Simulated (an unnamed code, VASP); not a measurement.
# B28P27 (start site: B_i (4-fold void)): VASP beside the unnamed code, part 2 of 2

Wanted: the spread between two codes on one cell, functional and k mesh. Of the first pair: The structure shown is the start of the unnamed-code relaxation below; VASP solves that cell, so the two are compared at the walk's first step.

VASP 6.6.1 and the unnamed code.

So far. Step 3 (VASP: single point, r2SCAN, start cell, pair 1): The run ends at a pressure of -1.01 GPa, with forces up to 2.9 eV/Å.

## 5. The unnamed code: relaxation, r2SCAN

This run makes the geometry at which the two programs are then compared.

The structure compared here is the end of the unnamed-code relaxation.

This is the run of step 2 again, met here at its other cell.

## 6. VASP: single point, r2SCAN, relaxed atoms in a fixed cell, pair 2

The same cell, functional and mesh now go to VASP, with its own data sets.

INCAR reads:

```
SYSTEM = B28P27
PREC = Accurate
ENCUT = 460
EDIFF = 1E-06
NELM = 120
ISMEAR = 0
SIGMA = 0.01
LREAL = Auto
ALGO = Normal
METAGGA = R2SCAN
LASPH = .TRUE.
NELECT = 218
NBANDS = 152
LORBIT = 11
LWAVE = .FALSE.
LCHARG = .FALSE.
ISIF = 2
ISYM = 0
GGA_COMPAT = .FALSE.
EFERMI = MIDGAP
LMIXTAU = .TRUE.
KPAR = 4
```

POSCAR reads:

```
B28P27
1.0
    0.0000000000      6.8045562300      6.8045562300
    6.8045562300      0.0000000000      6.8045562300
    6.8045562300      6.8045562300      0.0000000000
B P
28 27
Direct
    0.0018015820      0.0008939807      0.0004250300
    0.0020419704      0.0008326302      0.3298565462
    0.9958858539      0.0020196421      0.6675992507
    0.0006808541      0.3337727820      0.9993487713
    0.0018420911      0.3348893072      0.3298831624
    0.0017932315      0.3348380156      0.6665244613
    0.0018415520      0.6643202962      0.0004644932
    0.0008954664      0.6669594931      0.3325709431
    0.0020354347      0.6642569427      0.6664521769
    0.3312464905      0.0008237526      0.0006649701
    0.3338259462      0.0006993233      0.3324282726
    0.3336800939      0.0007330347      0.6663476665
    0.3312734429      0.3348937896      0.0004654937
    0.3339203343      0.3339434485      0.3325676870
    0.3312188259      0.3350811300      0.6664488987
    0.3339245946      0.6669641187      0.9995371213
    0.3339615985      0.6669990616      0.3326104584
    0.3338243251      0.6668313346      0.6663049305
    0.6690364868      0.0021112341      0.9942952665
    0.6677131078      0.0007354908      0.3322961596
    0.6694013672      0.0024552038      0.6680284005
    0.6678345640      0.3348492694      0.0004204598
    0.6677747658      0.3350846351      0.3298825673
    0.6690301379      0.3287658028      0.6676650999
    0.6677607992      0.6643153526      0.0006623044
    0.6676684656      0.6668481506      0.3324439799
    0.6677065352      0.6666966828      0.6663436670
    0.7515671420      0.0836476742      0.7493514264
    0.2509492103      0.2501481132      0.2496073218
    0.2509313794      0.2502780763      0.5821387289
    0.2500943166      0.2505393960      0.9161864611
    0.2506334854      0.5836789946      0.2493035116
    0.2509198013      0.5839554727      0.5822355331
    0.2509401008      0.5839784278      0.9157883491
    0.2509234883      0.9166076841      0.2495770023
    0.2529750587      0.9162371316      0.5818565161
    0.2509255890      0.9165084778      0.9159211349
    0.5834564013      0.2502792563      0.2495995426
    0.5788626099      0.2553864770      0.5776082236
    0.5786095967      0.2553777428      0.9210110565
    0.5835549505      0.5839636675      0.2495882210
    0.5832313916      0.5859451507      0.5818729720
    0.5834535019      0.5839680975      0.9159213089
    0.5832293240      0.9162454021      0.2515758342
    0.5832038124      0.9162190797      0.5818449209
    0.5788560002      0.9119967443      0.9210123446
    0.9174732354      0.2505437391      0.2487949569
    0.9223816057      0.2554416241      0.5772658943
    0.9174361633      0.2505070828      0.9161549715
    0.9171129868      0.5839865560      0.2496093042
    0.9172419245      0.5839682440      0.5821313969
    0.9174591451      0.5831879093      0.9161782018
    0.9172460549      0.9165037393      0.2495906090
    0.9223865275      0.9119101425      0.5774979044
    0.9223694606      0.9116653122      0.9210667432
```

KPOINTS reads:

```
Points of the shifted mesh
8
Reciprocal
 0.2500000000  0.2500000000  0.2500000000 1
 0.2500000000  0.2500000000  0.7500000000 1
 0.2500000000  0.7500000000  0.2500000000 1
 0.2500000000  0.7500000000  0.7500000000 1
 0.7500000000  0.2500000000  0.2500000000 1
 0.7500000000  0.2500000000  0.7500000000 1
 0.7500000000  0.7500000000  0.2500000000 1
 0.7500000000  0.7500000000  0.7500000000 1
```

The projector-augmented-wave data sets are B and P (PBE family, release 64).

The run is started by

```sh
> mpirun -np 8 vasp_std
```

What it wrote:

```text
[banner, memory and clock lines left out]
running    8 mpi-ranks, on    1 nodes
[...]
[... a notice as in an earlier step ...]

 [... a notice as in an earlier step ...]

 LDA part: xc-table for (None), standard interpolation
 POSCAR, INCAR and KPOINTS ok, starting setup
[...]
entering main loop
       N       E                     dE             d eps       ncg     rms          rms(c)
DAV:   1     0.499367339076E+03    0.49937E+03   -0.92298E+04  2432   0.120E+03
DAV:   2    -0.463283834305E+03   -0.96265E+03   -0.90694E+03  2952   0.218E+02
DAV:   3    -0.525271483734E+03   -0.61988E+02   -0.60969E+02  3024   0.515E+01
DAV:   4    -0.526632192867E+03   -0.13607E+01   -0.13502E+01  3056   0.798E+00
DAV:   5    -0.526665453648E+03   -0.33261E-01   -0.33184E-01  3008   0.115E+00BRMIX: very serious problems
 the old and the new charge density differ
 old charge density:   219.00000 new  218.00000
BRMIX: very serious problems
 the old and the new charge density differ
 old charge density:   219.00000 new  218.00000
BRMIX: very serious problems
 the old and the new charge density differ
 old charge density:   219.00000 new  218.00000
BRMIX: very serious problems
 the old and the new charge density differ
 old charge density:   219.00000 new  218.00000
    0.417E+01
DAV:   6    -0.497111514729E+03    0.29554E+02   -0.27303E+01  2688   0.109E+01    0.252E+01
DAV:   7    -0.468957261575E+03    0.28154E+02   -0.61253E+00  3048   0.590E+00    0.506E+00
DAV:   8    -0.473526052188E+03   -0.45688E+01   -0.10013E+01  2576   0.758E+00    0.227E+00
DAV:   9    -0.476243585182E+03   -0.27175E+01   -0.12940E+00  2640   0.331E+00    0.128E+00
[...]
DAV:  17    -0.476358479089E+03    0.39684E-04   -0.94082E-06  2888   0.101E-02    0.727E-03
DAV:  18    -0.476358488628E+03   -0.95384E-05   -0.19328E-05  2648   0.163E-02    0.608E-03
DAV:  19    -0.476358489239E+03   -0.61175E-06   -0.83943E-07  1736   0.318E-03
   1 F= -.47635849E+03 E0= -.47635849E+03  d E =0.000000E+00
```

From OUTCAR (step 6):

```text
  Total       -6.9204241     -6.9110505     -6.9432465     -1.6271920     -1.5594318     -1.5900311
  in kB      -17.5959967    -17.5721634    -17.6540254     -4.1373280     -3.9650398     -4.0428421
  external PRESSURE =     -17.6073951 kB  Pullay stress =       0.0000000 kB

 POSITION                                       TOTAL-FORCE (eV/Angst)
 -----------------------------------------------------------------------------------
      0.00898      0.01515      0.01834         0.000040     -0.000198     -0.003950
      2.25019      2.25842      0.01956        -0.000912     -0.000872     -0.002948
      4.55646     11.31928      6.79030         0.000857     -0.004681     -0.007637
      9.07130      6.80476      2.27581        -0.001464      0.001812     -0.006875
      4.52348      2.25724      2.29131        -0.004733      0.000349     -0.005558
      6.81383      4.54761      2.29063        -0.006885     -0.002782     -0.005519
      4.52357      0.01569      4.53294        -0.003570      0.001133     -0.008861
      6.80136      2.26909      4.54446        -0.001665     -0.001106     -0.004663
      9.05489      4.54876      4.53382        -0.001030     -0.003627     -0.001982
      0.01013      2.25851      2.25959         0.002507     -0.002246     -0.005592
      2.26679      4.53356      2.27630        -0.000098     -0.005572     -0.005374
      4.53919      6.80475      2.27553         0.000490     -0.002695     -0.005857
      2.28197      2.25734      4.53297        -0.000156     -0.001739     -0.011877
      4.53531      4.53516      4.54452        -0.002475     -0.001008     -0.007054
[...]
-----------------------------------------------------------------------------------
    total drift:                                0.014270      0.003420      0.020600

  FREE ENERGIE OF THE ION-ELECTRON SYSTEM (eV)
  ---------------------------------------------------
  free  energy   TOTEN  =      -476.3584892394 eV

  energy  without entropy=     -476.3584892394  energy(sigma->0) =     -476.35848924

[... 1 part as in an earlier step ...]

[... 1 further part left out ...]
```

The run ends at a pressure of -1.76 GPa, with forces up to 0.023 eV/Å.

## 7. Comparison

The two programs side by side:

```csv
quantity,unnamed code,VASP,difference
gap on the k mesh (eV),1.071,1.081,-0.009
```

The largest component of a force difference here is 8 meV/Å. A gap on the mesh is an upper bound, since the band edges may lie between its points. The cell carries a charge of +1 e against a uniform background, so its pressure also hangs on how the neutralising background is counted, and in a defect's cell a gap may be the spacing between its levels.

## 8. Results

| Property | Result |
| --- | --- |
| r.m.s. force difference (single point, r2SCAN, start cell, pair 1) | 0.55 % of the r.m.s. force |
| difference in gap on the k mesh (single point, r2SCAN, relaxed atoms in a fixed cell, pair 2) | -0.0095 eV |

What this shows: The r.m.s. force difference is 0.55 % of the r.m.s. force (single point, r2SCAN, start cell, pair 1), within the 3 % picked in this series as the mark of a large difference. How closely two codes agree says nothing of how well the functional describes the real material.

[Lines on the potential files, build, host, timing and source positions are cut from VASP's logs without a mark.]

[Logs are printed without paths, hosts, clocks, repeated set-up lines and the standing remarks that a program may print on its own settings, such as how far it seeks lower states.]

[Hosts, paths, dates, database ids (printed as entryN), source tags and the programs' standing remarks are cut or masked in the printed files.]

[VASP runs that did not converge can be left out without a line of their own.]
